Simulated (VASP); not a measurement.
# MgCdS2 (P4/mmm) in VASP: single point with PBEsol

Aim: the single point of MgCdS2 with PBEsol.

Everything below comes from runs of VASP 6.6.1. Logs are shortened: lines on timing, memory, paths and dates and some standing lists are left out, and cuts for length are marked.

## Step 1: Starting point

The structure is tetragonal, space group P4/mmm (No. 123). Conventional cell: a = 3.753 Å, b = 3.753 Å, c = 5.313 Å, α = 90.00°, β = 90.00°, γ = 90.00°. Mg (site symmetry 4/mmm) has 6 S at 2.65 to 2.66 Å as nearest neighbours. Around Cd (site symmetry 4/mmm) lie 6 S at 2.65 to 2.66 Å. S (site symmetry 4/mmm) is surrounded by 4 Mg at 2.65 Å and 2 Cd at 2.66 Å. S (site symmetry 4/mmm) is surrounded by 4 Cd at 2.65 Å and 2 Mg at 2.66 Å.

The cell comes from a database or a generator and needn't be the stable form of this composition.

## Step 2: Single point, PBEsol

Contents of INCAR:

```
ALGO = Normal
EDIFF = 1E-7
ENCUT = 520
GGA = PS
ISIF = 2
ISMEAR = 0
LASPH = True
LCHARG = True
LELF = True
LREAL = False
LVHAR = True
LWAVE = False
NBANDS = 21
NELM = 100
PREC = Accurate
SIGMA = 0.01
```

Contents of KPOINTS:

```
k-points
0
Gamma
  10 10 8
```

Contents of POSCAR:

```
MgCdS2
1.0
    3.7533167962      0.0000000000      0.0000000000
    0.0000000000      3.7533167962      0.0000000000
    0.0000000000      0.0000000000      5.3126579599
Mg Cd S
1 1 2
Direct
    0.5000000000      0.5000000000      0.5000000000
    0.0000000000      0.0000000000      0.0000000000
    0.0000000000      0.0000000000      0.5000000000
    0.5000000000      0.5000000000      0.0000000000
```

Potentials or basis: VASP PAW PBE potentials, release 64 (Mg, Cd, S).

Started as:

```console
> cat potpaw_PBE.64/Mg/POTCAR potpaw_PBE.64/Cd/POTCAR potpaw_PBE.64/S/POTCAR > POTCAR
> mpirun -np 1 vasp_std > vasp.out
```

OUTCAR:

```text
EDIFF = 1E-7
   ENCUT = 520
   GGA = PS
   ISIF = 2
   ISMEAR = 0
   LASPH = True
   LREAL = False
   NELM = 100
   PREC = Accurate

 ion  position               nearest neighbor table
   1  0.500  0.500  0.500-   3 2.65   3 2.65   3 2.65   3 2.65   4 2.66   4 2.66
   2  0.000  0.000  0.000-   4 2.65   4 2.65   4 2.65   4 2.65   3 2.66   3 2.66
   3  0.000  0.000  0.500-   1 2.65   1 2.65   1 2.65   1 2.65   2 2.66   2 2.66
   4  0.500  0.500  0.000-   2 2.65   2 2.65   2 2.65   2 2.65   1 2.66   1 2.66

  LATTYP: Found a simple tetragonal cell.
 ALAT       =     3.7533167962
 C/A-ratio  =     1.4154568475

  Lattice vectors:

 A1 = (   3.7533167962,   0.0000000000,   0.0000000000)
 A2 = (   0.0000000000,   3.7533167962,   0.0000000000)
 A3 = (   0.0000000000,   0.0000000000,   5.3126579599)

Analysis of symmetry for initial positions (statically):
=====================================================================
 Subroutine PRICEL returns:
 Original cell was already a primitive cell.

 Routine SETGRP: Setting up the symmetry group for a
 simple tetragonal supercell.

 Subroutine GETGRP returns: Found 16 space group operations
 (whereof 16 operations were pure point group operations)
 out of a pool of 16 trial point group operations.

The static configuration has the point symmetry D_4h.

Analysis of symmetry for dynamics (positions and initial velocities):
=====================================================================
 Subroutine PRICEL returns:
 Original cell was already a primitive cell.

 Routine SETGRP: Setting up the symmetry group for a
 simple tetragonal supercell.

 Subroutine GETGRP returns: Found 16 space group operations
 (whereof 16 operations were pure point group operations)
 out of a pool of 16 trial point group operations.

The dynamic configuration has the point symmetry D_4h.

 Subroutine INISYM returns: Found 16 space group operations
 (whereof 16 operations are pure point group operations),
 and found     1 'primitive' translations

----------------------------------------------------------------------------------------

                                     Primitive cell

  volume of cell :      74.8415

  direct lattice vectors                    reciprocal lattice vectors
     3.753316796  0.000000000  0.000000000     0.266431014  0.000000000  0.000000000
     0.000000000  3.753316796  0.000000000     0.000000000  0.266431014  0.000000000
     0.000000000  0.000000000  5.312657960     0.000000000  0.000000000  0.188229697

  length of vectors
     3.753316796  3.753316796  5.312657960     0.266431014  0.266431014  0.188229697

  position of ions in fractional coordinates (direct lattice)
     0.500000000  0.500000000  0.500000000
     0.000000000  0.000000000  0.000000000
     0.000000000  0.000000000  0.500000000
     0.500000000  0.500000000  0.000000000

  ion indices of the primitive-cell ions
   primitive index   ion index
                 1           1
                 2           2
                 3           3
                 4           4

----------------------------------------------------------------------------------------

 KPOINTS: k-points

Automatic generation of k-mesh.
 Grid dimensions read from file:
 generate k-points for:   10   10    8

 Generating k-lattice:

  Cartesian coordinates                     Fractional coordinates (reciprocal lattice)
     0.026643101  0.000000000  0.000000000     0.100000000  0.000000000  0.000000000
     0.000000000  0.026643101  0.000000000     0.000000000  0.100000000  0.000000000
     0.000000000  0.000000000  0.023528712     0.000000000  0.000000000  0.125000000

  Length of vectors
     0.026643101  0.026643101  0.023528712

  Shift w.r.t. Gamma in fractional coordinates (k-lattice)
     0.000000000  0.000000000  0.000000000

 Subroutine IBZKPT returns following result:
 ===========================================

 Found    105 irreducible k-points:

 Following reciprocal coordinates:
            Coordinates               Weight
  0.000000  0.000000  0.000000      1.000000
  0.100000  0.000000  0.000000      4.000000
  0.200000  0.000000  0.000000      4.000000
  0.300000  0.000000  0.000000      4.000000
  0.400000  0.000000  0.000000      4.000000
  0.500000  0.000000  0.000000      2.000000
[... 16 lines left out ...]
  0.100000  0.000000  0.125000      8.000000
  0.200000  0.000000  0.125000      8.000000
 [... further k-points ...]
   k-points           NKPTS =    105   k-points in BZ     NKDIM =    105   number of bands    NBANDS=     21
   number of dos      NEDOS =    301   number of ions     NIONS =      4
   total plane-waves  NPLWV =  31360
   dimension x,y,z NGX =    28 NGY =   28 NGZ =   40
   dimension x,y,z NGXF=    56 NGYF=   56 NGZF=   80
   ions per type =               1   1   2
   NGX,Y,Z   is equivalent  to a cutoff of  12.40, 12.40, 12.52 a.u.
   NGXF,Y,Z  is equivalent  to a cutoff of  24.80, 24.80, 25.03 a.u.
 SYSTEM =  unknown system
   PREC   = accura    normal or accurate (medium, high low for compatibility)
   ISTART =      0    job   : 0-new  1-cont  2-samecut
   ICHARG =      2    charge: 1-file 2-atom 10-const
   ISPIN  =      1    spin polarized calculation?
   LNONCOLLINEAR =      F non collinear calculations
   LSORBIT =      F    spin-orbit coupling
   LASPH  =      T    aspherical Exc in radial PAW
   ENCUT  =  520.0 eV  38.22 Ry    6.18 a.u.   6.98  6.98  9.88*2*pi/ulx,y,z
   NELM   =    100;   NELMIN=  2; NELMDL= -5     # of ELM steps
   EDIFF  = 0.1E-06   stopping-criterion for ELM
   LREAL  =      F    real-space projection
   EDIFFG = 0.1E-05   stopping-criterion for IOM
   NSW    =      0    number of steps for IOM
   IBRION =     -1    ionic relax: 0-MD 1-quasi-New 2-CG
   NFREE  =      0    steps in history (QN), initial steepest desc. (CG)
   ISIF   =      2    stress and relaxation
   ISYM   =      2    0-nonsym 1-usesym 2-fastsym
   POTIM  = 0.5000    time-step for ionic-motion
   TEBEG  =    0.0;   TEEND  =   0.0 temperature during run
   PSTRESS=    0.0 pullay stress
   NELECT =      26.0000    total number of electrons
   NUPDOWN=      -1.0000    fix difference up-down
   EMIN   =  10.00;   EMAX   =-10.00  energy-range for DOS
   EFERMI =   0.00;   METHOD = LEGACY
   ISMEAR =     0;   SIGMA  =   0.01  broadening in eV -4-tet -1-fermi 0-gaus
   EFERMI_NEDOS =   21; number of points for ismear=-14 and -15
   IALGO  =     38    algorithm
   IMIX   =      4    mixing-type and parameters
     AMIX     =   0.40;   BMIX     =  1.00
     AMIX_MAG =   1.60;   BMIX_MAG =  1.00
  volume/ion in A,a.u.               =      18.71       126.26
  Fermi-wavevector in a.u.,A,eV,Ry     =   1.150849  2.174790 18.020297  1.324454
  Thomas-Fermi vector in A             =   2.287511
   LORBIT       =      0    0 simple, 1 ext, 2 COOP (PROOUT), +10 PAW based schemes
   GGA     = PS    functional components
   LHFCALC =     F    Hartree Fock is set to
   AEXX    =    0.0000 exact exchange contribution
   IVDW    =     0    specifies the selected vdW correction
   LEPSILON=     F    determine dielectric tensor
   LRPA    =     F    only Hartree local field effects (RPA)
 non-spin polarized calculation
 Gauss-broadening in eV      SIGMA  =   0.01
  energy-cutoff  :      520.00
  volume of cell :       74.84
 maximum number of plane-waves:      2072
 NGX is ok and might be reduce to    28
   NGX = 13   NGY = 13   NGZ = 19

 number of electron      25.9999996 magnetization

 Free energy of the ion-electron system (eV)
  ---------------------------------------------------
  ext. energy  EPLUGINS =         0.00000000
  ---------------------------------------------------
  free energy    TOTEN  =       -15.62614335 eV

  energy without entropy =      -15.62614335  energy(sigma->0) =      -15.62614335

 E-fermi :   3.8496     XC(G=0): -10.3198

 val. band max:        3.8097952837   @ k =   0.5000   0.0000   0.5000
 cond. band min:       3.8882132098   @ k =   0.5000   0.5000   0.0000
 fundamental gap:      0.0784179261
 Fermi energy:         3.8495539311

 k-point     1 :       0.0000    0.0000    0.0000
  band No.  band energies     occupation
      1      -9.4868      2.00000
      2      -8.2186      2.00000
      3      -4.1687      2.00000
      4      -3.9882      2.00000
      5      -3.8796      2.00000
      6      -3.8796      2.00000
[... 13 lines left out ...]
     20      14.1205      0.00000
     21      14.2592      0.00000

 k-point     2 :       0.1000    0.0000    0.0000
  band No.  band energies     occupation
      1      -9.4213      2.00000
      2      -8.1967      2.00000
      3      -4.1573      2.00000
      4      -4.0308      2.00000
      5      -3.9043      2.00000
      6      -3.8777      2.00000
[... 13 lines left out ...]
     20      13.2246      0.00000
     21      13.9299      0.00000

 k-point     3 :       0.2000    0.0000    0.0000
  band No.  band energies     occupation
      1      -9.2335      2.00000
      2      -8.1461      2.00000
      3      -4.1419      2.00000
      4      -4.1371      2.00000
      5      -3.9653      2.00000
      6      -3.8726      2.00000
[... 13 lines left out ...]
     20      12.1952      0.00000
     21      13.1745      0.00000

 k-point     4 :       0.3000    0.0000    0.0000
  band No.  band energies     occupation
      1      -8.9521      2.00000
      2      -8.1112      2.00000
      3      -4.2590      2.00000
      4      -4.1827      2.00000
      5      -4.0341      2.00000
      6      -3.8663      2.00000
[... 13 lines left out ...]
     20      12.1454      0.00000
     21      12.3292      0.00000

 k-point     5 :       0.4000    0.0000    0.0000
  band No.  band energies     occupation
      1      -8.6319      2.00000
      2      -8.1553      2.00000
      3      -4.3511      2.00000
      4      -4.3036      2.00000
      5      -4.0855      2.00000
      6      -3.8612      2.00000
[... 13 lines left out ...]
     20      11.2241      0.00000
     21      11.5961      0.00000
[... 382 lines left out ...]
     20      15.6494      0.00000
     21      15.7242      0.00000

 k-point    22 :       0.0000    0.0000    0.1250
  band No.  band energies     occupation
      1      -9.4384      2.00000
      2      -8.2537      2.00000
      3      -4.1684      2.00000
      4      -3.9881      2.00000
      5      -3.8839      2.00000
      6      -3.8839      2.00000
[... 13 lines left out ...]
     20      13.2622      0.00000
     21      13.9169      0.00000

 k-point    23 :       0.1000    0.0000    0.1250
  band No.  band energies     occupation
      1      -9.3734      2.00000
      2      -8.2294      2.00000
      3      -4.1570      2.00000
      4      -4.0307      2.00000
      5      -3.9106      2.00000
      6      -3.8819      2.00000
[... 13 lines left out ...]
     20      13.2019      0.00000
     21      13.3798      0.00000

 k-point    24 :       0.2000    0.0000    0.1250
  band No.  band energies     occupation
      1      -9.1875      2.00000
      2      -8.1714      2.00000
      3      -4.1423      2.00000
      4      -4.1369      2.00000
      5      -3.9754      2.00000
      6      -3.8767      2.00000
[... 13 lines left out ...]
     20      12.5872      0.00000
     21      12.7734      0.00000

 [... further k-points ...]
[... 5 lines left out ...]
  --------------------------------------------------------------------------------------
  -------------------------------------------------------------------------------------
  Total        0.1104049      0.1104049      0.1081684      0.0000000      0.0000000      0.0000000
  in kB        2.3635049      2.3635049      2.3156273      0.0000000      0.0000000      0.0000000
  external PRESSURE =       2.3475457 kB  Pullay stress =       0.0000000 kB

 VOLUME and BASIS-vectors are now :
 -----------------------------------------------------------------------------
  energy-cutoff  :      520.00
  volume of cell :       74.84
      direct lattice vectors                 reciprocal lattice vectors
     3.753316796  0.000000000  0.000000000     0.266431014  0.000000000  0.000000000
     0.000000000  3.753316796  0.000000000     0.000000000  0.266431014  0.000000000
     0.000000000  0.000000000  5.312657960     0.000000000  0.000000000  0.188229697

 POSITION                                       TOTAL-FORCE (eV/Angst)
 -----------------------------------------------------------------------------------
      1.87666      1.87666      2.65633         0.000000      0.000000      0.000000
      0.00000      0.00000      0.00000         0.000000      0.000000      0.000000
      0.00000      0.00000      2.65633         0.000000      0.000000      0.000000
      1.87666      1.87666      0.00000         0.000000      0.000000      0.000000
 -----------------------------------------------------------------------------------
    total drift:                               -0.000000      0.000000     -0.000000

  FREE ENERGIE OF THE ION-ELECTRON SYSTEM (eV)
  ---------------------------------------------------
  free  energy   TOTEN  =       -15.6261433504 eV

  energy  without entropy=      -15.6261433504  energy(sigma->0) =      -15.62614335
```

Wall time 73 s (1 thread of AMD EPYC 9R45 (Zen 5), shared host); peak memory 0.27 GiB.

What came out:

* Free energy: -15.6261 eV
* Pressure: 0.2 GPa
* Band gap on the k mesh: 0.08 eV, indirect (least direct gap 1.40 eV)

Caveat: the PAW data sets were made with another functional, which shifts forces and pressure a little. A k mesh can miss the band edges.
